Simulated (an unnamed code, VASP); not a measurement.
**Si (amorphous Si) in two plane-wave programs**

Aim: how closely do two programs agree when they are given the same cell, functional and k mesh? The cell is taken from a series of runs on this material, whose earlier steps may have relaxed, scaled, displaced or heated it; both programs get it as it stands.

Calculated with the unnamed code; plane waves, with VASP 6.6.1 beside it; PBE.

## 1. The starting structure

The cell holds 132 atoms: 132 Si. Cell: a = 13.966 Å, b = 13.966 Å, c = 13.966 Å, α = 90.0°, β = 90.0°, γ = 90.0°. As first built, before any earlier steps moved the atoms or strained the cell (in the runner's words): 132 atoms (132 Si) placed at random at 2.26 g/cm^3, melted at 2500 K for 20 ps at fixed volume with the modified Tersoff potential (Kumagai, Izumi, Hara and Sakai, Comput. Mater. Sci. 39, 457 (2007)). Quenched from 2500 K to 300 K at 20 K/ps and fixed volume, held 5 ps. The density is a measured one.

## 2. The unnamed code: single point, PBE

The unnamed code runs on its default PAW (the set named soft_2) files.

A single point takes one fixed geometry, so differences don't come from the geometry; what else differs is listed under the comparison.

input.yaml

```yaml
crystal:
  lattice:
    - [13.9657, 0.0, 0.0]
    - [0.0, 13.9657, 0.0]
    - [0.0, 0.0, 13.9657]
  atoms:
    - { symbol: Si, position: [0.10027, 0.18563, 0.34602] }
    - { symbol: Si, position: [0.10183, 0.00131, 0.80799] }
    - { symbol: Si, position: [0.18934, 0.13949, 0.12572] }
    - { symbol: Si, position: [0.22392, 0.30982, 0.13403] }
    - { symbol: Si, position: [0.63759, 0.77422, 0.16738] }
    - { symbol: Si, position: [0.70201, 0.07499, 0.07649] }
    - { symbol: Si, position: [0.79285, 0.83523, 0.208] }
    - { symbol: Si, position: [0.71664, 0.80622, 0.77277] }
    - { symbol: Si, position: [0.90517, 0.71504, 0.90413] }
    - { symbol: Si, position: [0.84672, 0.15491, 0.67917] }
    - { symbol: Si, position: [0.70536, 0.08808, 0.90211] }
    - { symbol: Si, position: [0.2578, 0.14578, 0.59168] }
    - { symbol: Si, position: [0.3517, 0.61308, 0.59642] }
    - { symbol: Si, position: [0.97591, 0.47501, 0.83446] }
    - { symbol: Si, position: [0.60333, 0.50805, 0.13682] }
    - { symbol: Si, position: [0.9836, 0.99255, 0.50279] }
    - { symbol: Si, position: [0.24551, 0.15188, 0.93453] }
    - { symbol: Si, position: [0.4449, 0.19723, 0.40643] }
    - { symbol: Si, position: [0.37652, 0.89543, 0.60937] }
    - { symbol: Si, position: [0.02977, 0.84031, 0.20432] }
    - { symbol: Si, position: [0.26606, 0.31321, 0.56694] }
    - { symbol: Si, position: [0.92016, 0.71641, 0.54814] }
    - { symbol: Si, position: [0.05936, 0.74881, 0.84086] }
    - { symbol: Si, position: [0.95944, 0.11263, 0.04186] }
    - { symbol: Si, position: [0.1647, 0.793, 0.95782] }
    - { symbol: Si, position: [0.8427, 0.9948, 0.10433] }
    - { symbol: Si, position: [0.99706, 0.2594, 0.48756] }
    - { symbol: Si, position: [0.22905, 0.64877, 0.01989] }
    - { symbol: Si, position: [0.44811, 0.92894, 0.45151] }
    - { symbol: Si, position: [0.96428, 0.86185, 0.61484] }
[... 96 atom lines left out ...]
    - { symbol: Si, position: [0.23578, 0.53527, 0.70118] }
    - { symbol: Si, position: [0.51317, 0.86394, 0.22531] }
    - { symbol: Si, position: [0.08858, 0.39281, 0.07175] }
    - { symbol: Si, position: [0.63748, 0.01561, 0.76756] }
    - { symbol: Si, position: [0.85621, 0.13524, 0.84292] }
    - { symbol: Si, position: [0.26984, 0.36982, 0.72658] }
kpoints:
  mp_grid: { grid: [1, 1, 1] }
hamiltonian:
  xc: pbe
scf:
  occupations: { method: gaussian, width: 0.025 }
output:
  forces: true
```

Launch:

```console
dft run input.yaml --threads 4 --pin off --max-ram 8192MiB --backend cpu --events-out ev --progress --plain --runs-dir out
```

Numbers of over 12 decimals in the logs are rounded to 6 here.

The program printed:

```text
Engine: dft, aarch64-unknown-linux-gnu
Pseudopotentials: kind: paw
Pseudopotential: Si, paw, valence charge 4, recommended cutoff 420 eV (normal), Si.paw
Functional definition: PBE
  parameter kappa = 0.804
  parameter beta = 0.066725
  exchange = pbe_x(kappa = kappa, mu = beta*pi^2/3)
  correlation = pbe_c(beta = beta)
Crystal: 132 atoms, lattice volume = 2723.881 Å³
Basis set: ecut = 420 eV, 52971 PW (Γ), exchange–correlation on 192×192×192 points (8 copies of the dense FFT grid, shifted against one another)
Bands: 396, of which v1, the nominal top of the filled ones, is band 264 counted from 1 (263 counted from 0)
Symmetry: 1 space group operations
Space group: P1 (ITA 1), of the structure as read, at distance tolerance 1.4e-4 Å
k-points: 1
Non-local potential: Si, projectors of the file, l = 0: 2, l = 1: 2, l = 2: 2
PAW form: soft (Blöchl's): semilocal exchange-correlation on the pseudo side does not see the compensation charge
PAW one-centre angular grid: Si, 110 points (default); XC on 64 Gauss nodes
Initial density: superposition of atomic densities (neutral atoms: chi_scale 0, normalization atom), corrected by the library's trained network
Initial wavefunctions: pseudopotential atomic-orbital guess
Functional: x = pbe(κ = 0.804, μ = 0.219515), c = pbe(β = 0.066725)
SCF iter   1: F=—  HF=-83892.936874 eV  |F-HF|=—  |Δ(HF+E_count)|=         —  Δρ=3.51e-3  dr2=1.17e0  ethr=1.77e-3  ⟨swp⟩=6.0  Hψ=1840  notcnv=0  defer=62
preconditioner: auto → Resta (q_TF=auto, 2.076 Å⁻¹)  ε∞=5.7  [insulator: Δε(μ)=0.109 eV  Ē_g=7.518 eV  σ=0.025 eV  W_gap=1.00  n_scr=436 (ndim 8)  ℏωp=16.3 eV  f_vac=0.001  D(μ)=0.76/eV (n_scr^D=0)  ε∞_Penn≈5.7]
SCF iter   2: F=—  HF=-83892.811315 eV  |F-HF|=—  |Δ(HF+E_count)|=   1.26e-1  Δρ=1.87e-3  dr2=2.16e-1  ethr=2.21e-4  ⟨swp⟩=2.0  Hψ=457  notcnv=0  defer=100
SCF iter   3: F=—  HF=-83892.786799 eV  |F-HF|=—  |Δ(HF+E_count)|=   2.45e-2  Δρ=3.91e-4  dr2=8.79e-3  ethr=4.09e-5  ⟨swp⟩=4.0  Hψ=533  notcnv=0  defer=31
automatic band count: iteration 3 solves 306 bands in place of 396: the levels show a gap, and the empty bands left out lie too high to hold charge; the band table lists the bands solved (type scf.n_extra_bands for more)
SCF iter   4: F=—  HF=-83892.788522 eV  |F-HF|=—  |Δ(HF+E_count)|=   1.72e-3  Δρ=1.41e-4  dr2=1.85e-3  ethr=1.67e-6  ⟨swp⟩=3.0  Hψ=613  notcnv=0  defer=31
SCF iter   5: F=—  HF=-83892.789001 eV  |F-HF|=—  |Δ(HF+E_count)|=   4.79e-4  Δρ=4.65e-5  dr2=2.28e-4  ethr=3.51e-7  ⟨swp⟩=3.0  Hψ=506  notcnv=0  defer=31
SCF iter   6: F=—  HF=-83892.789123 eV  |F-HF|=—  |Δ(HF+E_count)|=   1.22e-4  Δρ=1.66e-5  dr2=3.11e-5  ethr=4.32e-8  ⟨swp⟩=2.0  Hψ=420  notcnv=0  defer=31
SCF iter   7: F=—  HF=-83892.789728 eV  |F-HF|=—  |Δ(HF+E_count)|=   6.04e-4  Δρ=1.05e-5  dr2=1.68e-5  ethr=5.89e-9  ⟨swp⟩=2.0  Hψ=567  notcnv=0  defer=31
SCF iter   8: F=—  HF=-83892.789729 eV  |F-HF|=—  |Δ(HF+E_count)|=   1.31e-6  Δρ=2.87e-6  dr2=7.10e-7  ethr=3.17e-9  ⟨swp⟩=2.0  Hψ=302  notcnv=0  defer=31
SCF iter   9: F=—  HF=-83892.789730 eV  |F-HF|=—  |Δ(HF+E_count)|=   5.84e-7  Δρ=1.10e-6  dr2=1.44e-7  ethr=1.89e-11  ⟨swp⟩=5.0  Hψ=1131  notcnv=0
SCF iter  10: F=-83892.789730 eV  HF=-83892.789730 eV  |F-HF|=3.17e-9  |Δ(HF+E_count)|=   6.12e-8  Δρ=4.20e-7  dr2=2.00e-8  ethr=1.89e-11  ⟨swp⟩=4.0  Hψ=976  notcnv=0
SCF 1 converged in 10 iterations: F = -83892.789730 eV  dr2 = 2.00e-8
  greatest PAW one-centre occupation: 0.665 electrons in one spin orbital (limit 2), on the Si atom at site 45 (counted from 0), in its partial waves of l = 0
SCF converged after 10 iterations
Free energy (F): -83892.789730 eV
Harris-Foulkes:  -83892.789730 eV  (|F-HF|=3.17e-9)
Internal energy: -83892.786706 eV  (E = F + TS)
E sigma→0 (E₀):  -83892.788218 eV
Entropy (-TS):   -0.003024 eV (-0.023 meV/atom)
Fermi energy:    6.226369 eV
--- Per-component energies (eV) ---
  E_band       = 498.890373
  E_kinetic    = 5263.076100
  E_local      = -4535.396990  (includes V_loc(G=0)·N_el)
  E_nonlocal   = 3405.328484
  E_hartree    = 1405.073129
  E_xc         = -7258.362577
  E_vxc        = -6134.447743  (∫ρ·V_xc dr)
  E_paw        = -67668.491620  (= ΣΔE_a)
  E_vpaw       = -309.816043  (= ΣTr[D̂ρ^β])
  E_aug_tail   = 0.000833  (compensation charges beyond the density's cutoff)
  E_ewald      = -14504.014066
  E_smearing   = -0.003024  (= −TS)
  E_closure    = -0.000000  (closes the sum)
  Σ components = -83892.789730   (vs F -83892.789730, Δ=0.00e0)
--- Forces (eV/Å), atoms counted from 1 ---
  atom   1  Si     0.46903081    -0.09979976     0.54348449
  atom   2  Si     0.48887634    -0.19616274    -0.46090584
  atom   3  Si    -0.34544733     0.79595166    -0.00419679
  atom   4  Si     0.32946434    -0.26651976     0.18463387
  atom   5  Si     0.60803733    -0.38974013     0.11314897
  atom   6  Si    -0.91013524     0.25883920     0.63252539
  atom   7  Si    -0.58976451    -0.17219835     0.22826939
  atom   8  Si    -0.06695899     0.87726723     0.22652560
  atom   9  Si    -0.11641534    -0.15592217     0.64656835
  atom  10  Si    -0.22472110    -0.08738805    -0.59390005
  atom  11  Si     0.19375904     0.45514089    -0.06755668
  atom  12  Si    -0.67603136    -0.55089466     0.26123269
  atom  13  Si    -0.60471099     0.10678347    -0.57016498
  atom  14  Si    -0.03838432    -0.51870192     0.09178563
  atom  15  Si    -1.29383306    -0.21927704    -1.04588819
  atom  16  Si     0.50262569    -0.46707703     0.58624597
  atom  17  Si    -0.11561685    -0.03233343     0.18315728
  atom  18  Si    -0.02465026    -0.21023413     0.18001977
  atom  19  Si    -0.56910955     0.47533042    -0.49668038
  atom  20  Si    -0.07932769     1.08557045    -0.57929007
  atom  21  Si     0.44165519    -0.37788377     0.00566904
  atom  22  Si    -0.07952927     0.67755581     0.46191495
  atom  23  Si    -0.02077105    -0.31683361    -0.83480477
  atom  24  Si    -0.41535018     0.06386288     0.04233089
[...]
atom 125  Si    -0.23733938     0.07259249     0.10600110
  atom 126  Si     0.17995661    -0.24130988    -0.52933783
  atom 127  Si    -0.71371090     0.10827873    -0.11614968
  atom 128  Si    -0.09153653     0.30208614     0.34061800
  atom 129  Si     0.63250284     0.30635838    -0.37201261
  atom 130  Si    -0.48369257    -0.18539656    -0.72365894
  atom 131  Si     0.09148911    -0.41765245     0.38906893
  atom 132  Si     0.55044463     0.16038355     0.64274872
  max |Σ_I F_I| component: 1.80e-5 eV/Å
```

It took 23 s on 4 threads of Arm Neoverse V2, shared host; peak memory 3 GiB.

## 3. VASP: single point, PBE

The same cell, functional, mesh and smearing now go to VASP, with its own data sets.

Lines of VASP's logs that name or quote its potential files are left out.

INCAR

```
SYSTEM = Si
PREC = Accurate
ENCUT = 400
EDIFF = 1E-06
NELM = 120
ISMEAR = 0
SIGMA = 0.025
LREAL = Auto
ALGO = Normal
GGA = PE
NBANDS = 356
LORBIT = 11
LWAVE = .FALSE.
LCHARG = .FALSE.
ISIF = 2
LASPH = .TRUE.
GGA_COMPAT = .FALSE.
```

POSCAR

```
Si
1.0
   13.9657000000      0.0000000000      0.0000000000
    0.0000000000     13.9657000000      0.0000000000
    0.0000000000      0.0000000000     13.9657000000
Si
132
Direct
    0.1002700000      0.1856300000      0.3460200000
    0.1018300000      0.0013100000      0.8079900000
    0.1893400000      0.1394900000      0.1257200000
    0.2239200000      0.3098200000      0.1340300000
    0.6375900000      0.7742200000      0.1673800000
    0.7020100000      0.0749900000      0.0764900000
    0.7928500000      0.8352300000      0.2080000000
    0.7166400000      0.8062200000      0.7727700000
    0.9051700000      0.7150400000      0.9041300000
    0.8467200000      0.1549100000      0.6791700000
    0.7053600000      0.0880800000      0.9021100000
    0.2578000000      0.1457800000      0.5916800000
    0.3517000000      0.6130800000      0.5964200000
    0.9759100000      0.4750100000      0.8344600000
    0.6033300000      0.5080500000      0.1368200000
    0.9836000000      0.9925500000      0.5027900000
    0.2455100000      0.1518800000      0.9345300000
    0.4449000000      0.1972300000      0.4064300000
    0.3765200000      0.8954300000      0.6093700000
    0.0297700000      0.8403100000      0.2043200000
    0.2660600000      0.3132100000      0.5669400000
    0.9201600000      0.7164100000      0.5481400000
    0.0593600000      0.7488100000      0.8408600000
    0.9594400000      0.1126300000      0.0418600000
    0.1647000000      0.7930000000      0.9578200000
    0.8427000000      0.9948000000      0.1043300000
    0.9970600000      0.2594000000      0.4875600000
    0.2290500000      0.6487700000      0.0198900000
    0.4481100000      0.9289400000      0.4515100000
    0.9642800000      0.8618500000      0.6148400000
[... 96 atom lines left out ...]
    0.2357800000      0.5352700000      0.7011800000
    0.5131700000      0.8639400000      0.2253100000
    0.0885800000      0.3928100000      0.0717500000
    0.6374800000      0.0156100000      0.7675600000
    0.8562100000      0.1352400000      0.8429200000
    0.2698400000      0.3698200000      0.7265800000
```

KPOINTS

```
Automatic mesh
0
Gamma
1 1 1
0 0 0
```

PAW data sets: Si (PBE family, release 64).

Launch:

```console
export OMP_NUM_THREADS=3
mpirun -np 1 vasp_gam
```

The program printed:

```text
[banner, memory and clock lines left out]
running    1 mpi-ranks, on    1 nodes
[...]
Offloading initialized ...    1 GPUs detected
[...]
LDA part: xc-table for (Slater+PW92), standard interpolation
 POSCAR, INCAR and KPOINTS ok, starting setup
[...]
entering main loop
       N       E                     dE             d eps       ncg     rms          rms(c)
DAV:   1     0.227012243614E+04    0.22701E+04   -0.19562E+05   712   0.106E+03
DAV:   2    -0.401448443759E+03   -0.26716E+04   -0.25026E+04   896   0.198E+02
DAV:   3    -0.685214677562E+03   -0.28377E+03   -0.27450E+03   896   0.573E+01
DAV:   4    -0.694651517734E+03   -0.94368E+01   -0.93154E+01   872   0.123E+01
[...]
DAV:  18    -0.681875498861E+03   -0.23508E-05   -0.20176E-06   592   0.207E-03    0.320E-03
DAV:  19    -0.681875500316E+03   -0.14549E-05   -0.61472E-07   480   0.112E-03    0.145E-03
DAV:  20    -0.681875500285E+03    0.30651E-07   -0.22919E-07   440   0.674E-04
   1 F= -.68187550E+03 E0= -.68187400E+03  d E =-.299713E-02
```

From OUTCAR (step 3):

```text
  FREE ENERGIE OF THE ION-ELECTRON SYSTEM (eV)
  ---------------------------------------------------
  free  energy   TOTEN  =      -681.8755002854 eV

  energy  without entropy=     -681.8725031600  energy(sigma->0) =     -681.87400172
```

The run ends at a pressure of -0.53 GPa, with forces up to 2.2 eV/Å.

## 4. Differences

Known differences besides the potentials themselves: the cutoff is 420 eV in the unnamed code and 400 eV in VASP (PREC = Accurate, projectors in real space). Total energies have different zeros and are not compared.

Both answers:

| quantity | unnamed code | VASP | difference |
| --- | --- | --- | --- |
| gap on the k mesh (eV) | 0.075 | 0.075 | 0.000 |

Forces on 10 of the 132 atoms, those with the largest forces and the largest differences (eV/Å; atoms numbered as in POSCAR):

| atom | unnamed code x, y, z | VASP x, y, z |
| --- | --- | --- |
| Si7 | -0.590, -0.172, 0.228 | -0.589, -0.181, 0.224 |
| Si15 | -1.294, -0.219, -1.046 | -1.295, -0.214, -1.047 |
| Si25 | 1.145, 0.181, 1.005 | 1.146, 0.181, 1.005 |
| Si42 | -0.917, 0.424, -0.946 | -0.917, 0.425, -0.944 |
| Si49 | -0.568, 1.686, -0.172 | -0.568, 1.684, -0.171 |
| Si55 | 0.305, -0.530, 0.128 | 0.309, -0.536, 0.130 |
| Si65 | -0.017, -1.761, -0.683 | -0.018, -1.761, -0.683 |
| Si99 | -2.204, 0.077, 0.100 | -2.200, 0.078, 0.099 |
| Si107 | 0.336, 0.582, -1.285 | 0.337, 0.579, -1.284 |
| Si122 | 0.866, -0.804, 0.050 | 0.863, -0.797, 0.051 |

The forces differ by 2.4 meV/Å r.m.s., which is 0.5 % of the r.m.s. force of 0.478 eV/Å (both taken over all components). A gap on the mesh is an upper bound, since the band edges may lie between its points.

## 5. Outcome

| Quantity | Value |
| --- | --- |
| r.m.s. force difference (single point, PBE) | 0.51 % of the r.m.s. force |

What this shows: The r.m.s. force difference is 0.51 % of the r.m.s. force (single point, PBE), within the 3 % picked in this series as the mark of a large difference. Such differences can come from data sets, numerical settings and the points named under the comparisons, not from the functional's error against experiment.

[Lines on the potential files, build, host, timing and source positions are cut from VASP's logs without a mark.]

[Logs are printed without paths, hosts, clocks, repeated set-up lines and the standing remarks that a program may print on its own settings, such as how far it seeks lower states.]

[Hosts, paths, dates, database ids (printed as entryN), source tags and the programs' standing remarks are cut or masked in the printed files.]

[VASP runs that did not converge can be left out without a line of their own.]
